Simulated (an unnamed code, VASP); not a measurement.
# Cross-check of GaS between VASP and the unnamed code

Aim: how closely do two programs agree when they are given the same cell, functional and k mesh? The cell is taken from a series of runs on this material, whose earlier steps may have relaxed, scaled, displaced or heated it; both programs get it as it stands.

Calculated with the unnamed code; plane waves, with VASP 6.6.1 beside it; PBE.

## 1. Set-up

It takes space group P6_3/mmc (No. 194, hexagonal). The conventional cell has a = 3.585 Å, b = 3.585 Å, c = 15.500 Å, α = 90.00°, β = 90.00°, γ = 120.00°. Ga has 3 S at 2.34 Å and 1 Ga at 2.48 Å nearest. S has 3 Ga at 2.34 Å nearest. Farther neighbours and most contacts between anions are not listed.

## 2. VASP: dielectric response, PBE

The response to a field tests empty states and converges slowly with the mesh.

Lines of VASP's logs that name or quote its potential files are left out.

Input file INCAR:

```
SYSTEM = GaS
PREC = Accurate
ENCUT = 400
EDIFF = 1E-08
NELM = 120
ISMEAR = 0
SIGMA = 0.01
LREAL = .FALSE.
ALGO = Normal
GGA = PE
NBANDS = 47
LORBIT = 11
LWAVE = .FALSE.
LCHARG = .FALSE.
ISIF = 2
LEPSILON = .TRUE.
LASPH = .TRUE.
GGA_COMPAT = .FALSE.
EFERMI = MIDGAP
KPAR = 2
```

Input file POSCAR:

```
GaS
1.0
    3.5850000000      0.0000000000      0.0000000000
   -1.7925000000      3.1047010726      0.0000000000
    0.0000000000      0.0000000000     15.5000000000
Ga S
4 4
Direct
    0.3333333333      0.6666666667      0.1700000000
    0.6666666667      0.3333333333      0.6700000000
    0.3333333333      0.6666666667      0.3300000000
    0.6666666667      0.3333333333      0.8300000000
    0.3333333333      0.6666666667      0.6000000000
    0.6666666667      0.3333333333      0.1000000000
    0.3333333333      0.6666666667      0.9000000000
    0.6666666667      0.3333333333      0.4000000000
```

Input file KPOINTS:

```
Automatic mesh
0
Gamma
6 6 2
0 0 0
```

Potentials, in the order of the species: Ga_d and S (PBE family, release 64).

On the command line:

```
mpirun -np 2 vasp_std
```

Numbers of over 12 decimals in the logs are rounded to 6 here.

Output:

```text
[banner, memory and clock lines left out]
running    2 mpi-ranks, on    1 nodes
 distrk:  each k-point on    1 cores,    2 groups
 distr:  one band on    1 cores,    1 groups

 POSCAR found type information on POSCAR GaS
 POSCAR found :  2 types and       8 ions
 LDA part: xc-table for (Slater+PW92), standard interpolation
 POSCAR, INCAR and KPOINTS ok, starting setup
 FFT: planning ... GRIDC
 FFT: planning ... GRID_SOFT
 FFT: planning ... GRID
 WAVECAR not read
 entering main loop
       N       E                     dE             d eps       ncg     rms          rms(c)
DAV:   1     0.684705875502E+03    0.68471E+03   -0.30163E+04  1434   0.203E+03
DAV:   2     0.812342203274E+02   -0.60347E+03   -0.58122E+03  1434   0.565E+02
DAV:   3    -0.260038227765E+02   -0.10724E+03   -0.10329E+03  1534   0.168E+02
DAV:   4    -0.339073324743E+02   -0.79035E+01   -0.78353E+01  1697   0.483E+01
DAV:   5    -0.341578625233E+02   -0.25053E+00   -0.25013E+00  1852   0.807E+00    0.132E+01
DAV:   6    -0.332366747760E+02    0.92119E+00   -0.17462E+00  1934   0.189E+01    0.878E+00
DAV:   7    -0.332035097237E+02    0.33165E-01   -0.13505E+00  1549   0.541E+00    0.144E+00
DAV:   8    -0.331899027023E+02    0.13607E-01   -0.25217E-01  1692   0.476E+00    0.139E+00
DAV:   9    -0.331919104148E+02   -0.20077E-02   -0.27084E-02  1626   0.121E+00    0.296E-01
DAV:  10    -0.331909352521E+02    0.97516E-03   -0.41485E-03  1926   0.454E-01    0.310E-01
DAV:  11    -0.331912197396E+02   -0.28449E-03   -0.19041E-03  1550   0.233E-01    0.172E-01
DAV:  12    -0.331912843206E+02   -0.64581E-04   -0.13774E-04  1773   0.122E-01    0.225E-02
DAV:  13    -0.331913008955E+02   -0.16575E-04   -0.42262E-05  1701   0.400E-02    0.109E-02
DAV:  14    -0.331913040124E+02   -0.31168E-05   -0.10445E-05  1573   0.182E-02    0.452E-03
DAV:  15    -0.331913043404E+02   -0.32807E-06   -0.90065E-07  1915   0.617E-03    0.282E-03
DAV:  16    -0.331913045544E+02   -0.21392E-06   -0.51850E-07  1517   0.336E-03    0.827E-04
DAV:  17    -0.331913044832E+02    0.71184E-07   -0.55298E-08  1458   0.189E-03    0.553E-04
DAV:  18    -0.331913044724E+02    0.10816E-07   -0.14901E-08  1108   0.764E-04    0.308E-04
DAV:  19    -0.331913044715E+02    0.82218E-09   -0.45234E-09   924   0.721E-04
   1 F= -.33191304E+02 E0= -.33191304E+02  d E =0.000000E+00
 Linear response reoptimize wavefunctions to high precision
DAV:   1    -0.331913044748E+02   -0.32815E-08   -0.13533E-09   903   0.281E-04
DAV:   2    -0.331913044749E+02   -0.54570E-10   -0.51222E-10   875   0.154E-04
 Linear response G [H, r] |phi>, progress :
  Direction:   1
       N       E                     dE             d eps       ncg     rms
RMM:   1    -0.157722359029E+03   -0.15772E+03    0.80968E+02  1505   0.314E+02
RMM:   2    -0.171968445021E+03   -0.14246E+02   -0.38954E+02  2516   0.653E+01
RMM:   3    -0.185794440479E+03   -0.13826E+02   -0.73870E+01  2709   0.212E+01
RMM:   4    -0.186734157608E+03   -0.93972E+00   -0.46055E+00  2696   0.686E+00
RMM:   5    -0.186789904067E+03   -0.55746E-01   -0.52744E-01  2648   0.228E+00
RMM:   6    -0.186795083450E+03   -0.51794E-02   -0.10446E-01  2738   0.878E-01
RMM:   7    -0.186796768351E+03   -0.16849E-02   -0.19038E-02  2820   0.329E-01
RMM:   8    -0.186797163274E+03   -0.39492E-03   -0.52182E-03  2893   0.142E-01
RMM:   9    -0.186797263650E+03   -0.10038E-03   -0.11728E-03  3026   0.640E-02
RMM:  10    -0.186797292711E+03   -0.29061E-04   -0.63003E-04  3164   0.341E-02
RMM:  11    -0.186797279618E+03    0.13093E-04   -0.19510E-04  3216   0.226E-02
RMM:  12    -0.186797285949E+03   -0.63317E-05   -0.15898E-04  3194   0.177E-02
RMM:  13    -0.186797279925E+03    0.60247E-05   -0.11190E-04  3121   0.158E-02
RMM:  14    -0.186797277253E+03    0.26712E-05   -0.73075E-05  3079   0.150E-02
RMM:  15    -0.186797278095E+03   -0.84114E-06   -0.97244E-05  2996   0.149E-02
RMM:  16    -0.186797279922E+03   -0.18272E-05   -0.11539E-04  2928   0.147E-02
 Linear response G [H, r] |phi>, progress :
  Direction:   2
       N       E                     dE             d eps       ncg     rms
RMM:   1    -0.154173893310E+03   -0.15417E+03    0.75014E+02  1538   0.310E+02
RMM:   2    -0.194802091013E+03   -0.40628E+02   -0.32758E+02  2511   0.631E+01
RMM:   3    -0.210929234065E+03   -0.16127E+02   -0.67622E+01  2699   0.200E+01
RMM:   4    -0.211865656254E+03   -0.93642E+00   -0.46291E+00  2679   0.639E+00
RMM:   5    -0.211916271162E+03   -0.50615E-01   -0.56564E-01  2671   0.221E+00
RMM:   6    -0.211924461561E+03   -0.81904E-02   -0.13193E-01  2731   0.826E-01
RMM:   7    -0.211925751575E+03   -0.12900E-02   -0.23315E-02  2780   0.320E-01
RMM:   8    -0.211925988792E+03   -0.23722E-03   -0.57336E-03  2892   0.141E-01
RMM:   9    -0.211926083174E+03   -0.94382E-04   -0.10259E-03  3048   0.637E-02
RMM:  10    -0.211926151829E+03   -0.68654E-04   -0.68011E-04  3141   0.341E-02
RMM:  11    -0.211926144813E+03    0.70157E-05   -0.26097E-04  3179   0.221E-02
[...]
RMM:  12    -0.285256995252E+01   -0.40570E-07   -0.10005E-05  2112   0.930E-04
RMM:  13    -0.285256994698E+01    0.55381E-08   -0.33748E-06  1816   0.907E-04
RMM:  14    -0.285256994903E+01   -0.20515E-08   -0.34628E-06  1737   0.904E-04
 change of polarisation eV/A/(eV/A) component  1 :     5.705    -1.774     0.000
[...]
dielectric tensor                  component  3 :     0.000     0.000     7.755
 Linear response to external field, progress :
  Direction:   1
       N       E                     dE             d eps       ncg     rms          rms(c)
RMM:   1    -0.469246092952E+00   -0.46925E+00    0.14691E+01  2743   0.108E+01
RMM:   2    -0.321466023388E+01   -0.27454E+01   -0.14460E+00  4835   0.270E+00    0.334E+00
RMM:   3    -0.309023720926E+01    0.12442E+00   -0.26525E-01  4617   0.158E+00    0.184E+00
RMM:   4    -0.323564721540E+01   -0.14541E+00   -0.31508E-01  4780   0.174E+00    0.423E-01
RMM:   5    -0.326615288200E+01   -0.30506E-01   -0.50622E-02  4774   0.688E-01    0.350E-01
RMM:   6    -0.328216634413E+01   -0.16013E-01   -0.11551E-02  4605   0.350E-01    0.590E-02
RMM:   7    -0.328451193916E+01   -0.23456E-02   -0.11660E-03  4933   0.127E-01    0.481E-02
RMM:   8    -0.328886045734E+01   -0.43485E-02   -0.13499E-04  4859   0.440E-02    0.399E-02
RMM:   9    -0.328716071505E+01    0.16997E-02   -0.12167E-04  5122   0.327E-02    0.153E-02
RMM:  10    -0.328711095901E+01    0.49756E-04   -0.15217E-05  5143   0.125E-02    0.749E-03
RMM:  11    -0.328705624677E+01    0.54712E-04   -0.75446E-07  5218   0.511E-03    0.180E-03
RMM:  12    -0.328704346312E+01    0.12784E-04   -0.49455E-06  4912   0.239E-03    0.279E-03
RMM:  13    -0.328704109230E+01    0.23708E-05   -0.27389E-06  5031   0.144E-03    0.807E-04
RMM:  14    -0.328704114171E+01   -0.49414E-07   -0.53654E-06  5140   0.123E-03    0.197E-04
RMM:  15    -0.328703982219E+01    0.13195E-05   -0.32817E-06  4694   0.892E-04    0.518E-05
RMM:  16    -0.328704006373E+01   -0.24154E-06   -0.52253E-06  4066   0.789E-04    0.203E-05
RMM:  17    -0.328703949699E+01    0.56674E-06   -0.11513E-06  3347   0.772E-04    0.237E-05
RMM:  18    -0.328703946112E+01    0.35871E-07   -0.69938E-07  3160   0.772E-04    0.164E-05
RMM:  19    -0.328703915032E+01    0.31080E-06   -0.24882E-06  3154   0.771E-04    0.108E-05
RMM:  20    -0.328703934626E+01   -0.19594E-06   -0.27167E-06  3131   0.773E-04    0.752E-06
 change of polarisation eV/A/(eV/A) component  1 :     6.004    -1.072     0.000
 dielectric tensor                  component  1 :     7.297    -1.125     0.000
 Linear response to external field, progress :
  Direction:   2
       N       E                     dE             d eps       ncg     rms          rms(c)
RMM:   1    -0.465661069736E+00   -0.46566E+00    0.14727E+01  2745   0.106E+01
RMM:   2    -0.321482843057E+01   -0.27492E+01   -0.14370E+00  4881   0.269E+00    0.333E+00
RMM:   3    -0.308927948143E+01    0.12555E+00   -0.28276E-01  4629   0.159E+00    0.184E+00
RMM:   4    -0.323740610790E+01   -0.14813E+00   -0.31999E-01  4788   0.175E+00    0.422E-01
RMM:   5    -0.325421343453E+01   -0.16807E-01   -0.34314E-02  4689   0.617E-01    0.252E-01
RMM:   6    -0.328302335264E+01   -0.28810E-01   -0.55776E-03  4641   0.284E-01    0.534E-02
RMM:   7    -0.328452055593E+01   -0.14972E-02   -0.89271E-04  4924   0.109E-01    0.298E-02
RMM:   8    -0.328795563077E+01   -0.34351E-02   -0.12820E-04  4655   0.411E-02    0.207E-02
RMM:   9    -0.328717463058E+01    0.78100E-03   -0.72441E-05  5133   0.244E-02    0.306E-03
RMM:  10    -0.328702876857E+01    0.14586E-03   -0.95483E-06  4769   0.854E-03    0.856E-04
RMM:  11    -0.328707693691E+01   -0.48168E-04   -0.51939E-06  5044   0.297E-03    0.545E-04
RMM:  12    -0.328706582719E+01    0.11110E-04   -0.43518E-06  5026   0.159E-03    0.211E-04
RMM:  13    -0.328706520704E+01    0.62015E-06   -0.22341E-06  5067   0.109E-03    0.468E-05
RMM:  14    -0.328706317322E+01    0.20338E-05   -0.13041E-06  4969   0.865E-04    0.477E-05
RMM:  15    -0.328706462848E+01   -0.14553E-05    0.19081E-06  4407   0.802E-04    0.110E-05
RMM:  16    -0.328706465437E+01   -0.25882E-07   -0.53730E-06  3420   0.779E-04    0.149E-05
RMM:  17    -0.328706476250E+01   -0.10813E-06   -0.66794E-06  3122   0.772E-04    0.404E-06
 change of polarisation eV/A/(eV/A) component  2 :    -1.068     6.004    -0.000
 dielectric tensor                  component  2 :    -1.120     7.297    -0.000
 Linear response to external field, progress :
  Direction:   3
       N       E                     dE             d eps       ncg     rms          rms(c)
RMM:   1    -0.643337319458E+00   -0.64334E+00    0.11366E+01  1534   0.100E+01
RMM:   2    -0.316421942062E+01   -0.25209E+01   -0.17735E+00  2621   0.264E+00    0.405E+00
RMM:   3    -0.242154202966E+01    0.74268E+00   -0.14844E+00  2367   0.264E+00    0.155E+00
RMM:   4    -0.234098761581E+01    0.80554E-01   -0.31312E-01  2427   0.145E+00    0.951E-01
RMM:   5    -0.238895852302E+01   -0.47971E-01   -0.80098E-02  2521   0.935E-01    0.346E-01
RMM:   6    -0.239648986282E+01   -0.75313E-02   -0.22053E-02  2654   0.294E-01    0.247E-01
RMM:   7    -0.240677558775E+01   -0.10286E-01   -0.48255E-03  2282   0.179E-01    0.474E-02
RMM:   8    -0.241257691986E+01   -0.58013E-02   -0.72168E-04  2643   0.837E-02    0.232E-02
RMM:   9    -0.241273862469E+01   -0.16170E-03   -0.52696E-04  2399   0.334E-02    0.645E-03
RMM:  10    -0.241324784036E+01   -0.50922E-03   -0.24575E-04  2365   0.148E-02    0.451E-03
RMM:  11    -0.241311191924E+01    0.13592E-03    0.57316E-05  2547   0.783E-03    0.309E-03
RMM:  12    -0.241314446395E+01   -0.32545E-04    0.32818E-06  2638   0.299E-03    0.267E-03
RMM:  13    -0.241314091842E+01    0.35455E-05    0.25341E-06  2584   0.177E-03    0.117E-03
RMM:  14    -0.241314816279E+01   -0.72444E-05    0.17599E-05  2429   0.128E-03    0.459E-04
RMM:  15    -0.241314407196E+01    0.40908E-05    0.11193E-05  2371   0.110E-03    0.483E-04
RMM:  16    -0.241314510726E+01   -0.10353E-05    0.10312E-05  2425   0.839E-04    0.293E-04
RMM:  17    -0.241314405845E+01    0.10488E-05    0.17164E-05  2256   0.722E-04    0.155E-04
RMM:  18    -0.241314516437E+01   -0.11059E-05    0.29091E-05  2241   0.685E-04    0.803E-05
RMM:  19    -0.241314547487E+01   -0.31050E-06    0.26763E-05  1704   0.644E-04    0.216E-05
RMM:  20    -0.241314478834E+01    0.68653E-06    0.31723E-05  1564   0.630E-04    0.160E-05
RMM:  21    -0.241314586669E+01   -0.10784E-05    0.30521E-05  1525   0.624E-04    0.273E-05
RMM:  22    -0.241314468153E+01    0.11852E-05    0.34133E-05  1477   0.626E-04    0.555E-06
 change of polarisation eV/A/(eV/A) component  3 :    -0.000     0.000     4.440
 dielectric tensor                  component  3 :    -0.000     0.000     5.657
 Born effective charges drift removed
```

Parts of OUTCAR (step 2):

```text
ion  position               nearest neighbor table
   1  0.333  0.667  0.170-   6 2.34   6 2.34   6 2.34   3 2.48
   2  0.667  0.333  0.670-   5 2.34   5 2.34   5 2.34   4 2.48
   3  0.333  0.667  0.330-   8 2.34   8 2.34   8 2.34   1 2.48
   4  0.667  0.333  0.830-   7 2.34   7 2.34   7 2.34   2 2.48
   5  0.333  0.667  0.600-   2 2.34   2 2.34   2 2.34
   6  0.667  0.333  0.100-   1 2.34   1 2.34   1 2.34
   7  0.333  0.667  0.900-   4 2.34   4 2.34   4 2.34
   8  0.667  0.333  0.400-   3 2.34   3 2.34   3 2.34

  LATTYP: Found a hexagonal cell.
 ALAT       =     3.5850000000
 C/A-ratio  =     4.3235704324

 Subroutine GETGRP returns: Found 24 space group operations
 (whereof 12 operations were pure point group operations)

The static configuration has the point symmetry D_3d.
 The point group associated with its full space group is D_6h.

 Found     14 irreducible k-points:

   k-points           NKPTS =     14   k-points in BZ     NKDIM =     14   number of bands    NBANDS=     47

   dimension x,y,z NGX =    24 NGY =   24 NGZ =  108
   dimension x,y,z NGXF=    48 NGYF=   48 NGZF=  216

   ENCUT  =  400.0 eV  29.40 Ry    5.42 a.u.   5.85  5.85 25.28*2*pi/ulx,y,z

   NELECT =      76.0000    total number of electrons

 k-points in reciprocal lattice and weights: Automatic mesh
   0.00000000  0.00000000  0.00000000       0.014
   0.16666667  0.00000000  0.00000000       0.083
   0.33333333  0.00000000  0.00000000       0.083
   0.50000000  0.00000000  0.00000000       0.042
   0.16666667  0.16666667  0.00000000       0.083
   0.33333333  0.16666667  0.00000000       0.167
   0.33333333  0.33333333  0.00000000       0.028
   0.00000000  0.00000000  0.50000000       0.014
   0.16666667  0.00000000  0.50000000       0.083
[...]
0.33333333  0.16666667  0.50000000       0.167
   0.33333333  0.33333333  0.50000000       0.028

 average (electrostatic) potential at core
       1 -66.3388       2 -66.3388       3 -66.3388       4 -66.3388       5 -87.6146
       6 -87.6146       7 -87.6146       8 -87.6146

  Total        2.4748282      2.4748282      1.4211350      0.0000000      0.0000000      0.0000000
  in kB       22.9834380     22.9834380     13.1979133      0.0000000      0.0000000      0.0000000
  external PRESSURE =      19.7215965 kB  Pullay stress =       0.0000000 kB

  energy-cutoff  :      400.00
  volume of cell :      172.52
      direct lattice vectors                 reciprocal lattice vectors
     3.585000000  0.000000000  0.000000000     0.278940028  0.161046100  0.000000000
    -1.792500000  3.104701073  0.000000000     0.000000000  0.322092200  0.000000000
     0.000000000  0.000000000 15.500000000     0.000000000  0.000000000  0.064516129

 POSITION                                       TOTAL-FORCE (eV/Angst)
 -----------------------------------------------------------------------------------
     -0.00000      2.06980      2.63500         0.000000     -0.000000      0.245990
      1.79250      1.03490     10.38500         0.000000      0.000000      0.245990
     -0.00000      2.06980      5.11500         0.000000     -0.000000     -0.245990
      1.79250      1.03490     12.86500        -0.000000     -0.000000     -0.245990
     -0.00000      2.06980      9.30000        -0.000000     -0.000000     -0.040618
      1.79250      1.03490      1.55000         0.000000      0.000000     -0.040618
     -0.00000      2.06980     13.95000        -0.000000     -0.000000      0.040618
      1.79250      1.03490      6.20000         0.000000      0.000000      0.040618
 -----------------------------------------------------------------------------------
    total drift:                               -0.000000      0.000000      0.000000

 MACROSCOPIC STATIC DIELECTRIC TENSOR (including local field effects in DFT)
 ------------------------------------------------------
           7.297088    -0.000000     0.000000
          -0.000000     7.297088     0.000000
           0.000000    -0.000000     5.657225
 ------------------------------------------------------

 PIEZOELECTRIC TENSOR (including local field effects)  for field in x, y, z        (C/m^2)
          XX          YY          ZZ          XY          YZ          ZX
  --------------------------------------------------------------------------------
  x     0.00000     0.00000     0.00000     0.00000     0.00000     0.00000
  y     0.00000     0.00000     0.00000     0.00000     0.00000     0.00000
  z     0.00000     0.00000     0.00000     0.00000     0.00000     0.00000

 BORN EFFECTIVE CHARGES (including local field effects) (in |e|, cummulative output)
 ---------------------------------------------------------------------------------
 ion    1
    1     2.33708     0.00000     0.00000
    2     0.00000     2.33708    -0.00000
    3     0.00000     0.00000     1.01024
 ion    2
    1     2.33708     0.00000     0.00000
    2     0.00000     2.33708    -0.00000
    3    -0.00000     0.00000     1.01024
 ion    3
    1     2.33708     0.00000     0.00000
    2     0.00000     2.33708    -0.00000
    3    -0.00000     0.00000     1.01024
 ion    4
    1     2.33708     0.00000     0.00000
    2     0.00000     2.33708     0.00000
    3    -0.00000     0.00000     1.01024
 ion    5
    1    -2.33708     0.00000    -0.00000
    2     0.00000    -2.33708     0.00000
    3    -0.00000     0.00000    -1.01024
 ion    6
    1    -2.33708     0.00000     0.00000
    2     0.00000    -2.33708     0.00000
    3    -0.00000    -0.00000    -1.01024
 ion    7
    1    -2.33708     0.00000     0.00000
    2     0.00000    -2.33708     0.00000
    3     0.00000    -0.00000    -1.01024
 ion    8
    1    -2.33708     0.00000    -0.00000
    2     0.00000    -2.33708     0.00000
    3     0.00000     0.00000    -1.01024
```

The dielectric response converges more slowly with the mesh than energies do, so tensor and charges may still move on a finer one.

[end of part 1 of 2]

[Lines on the potential files, build, host, timing and source positions are cut from VASP's logs without a mark.]

[Logs are printed without paths, hosts, clocks, repeated set-up lines and the standing remarks that a program may print on its own settings, such as how far it seeks lower states.]

[Hosts, paths, dates, database ids (printed as entryN), source tags and the programs' standing remarks are cut or masked in the printed files.]

[VASP runs that did not converge can be left out without a line of their own.]
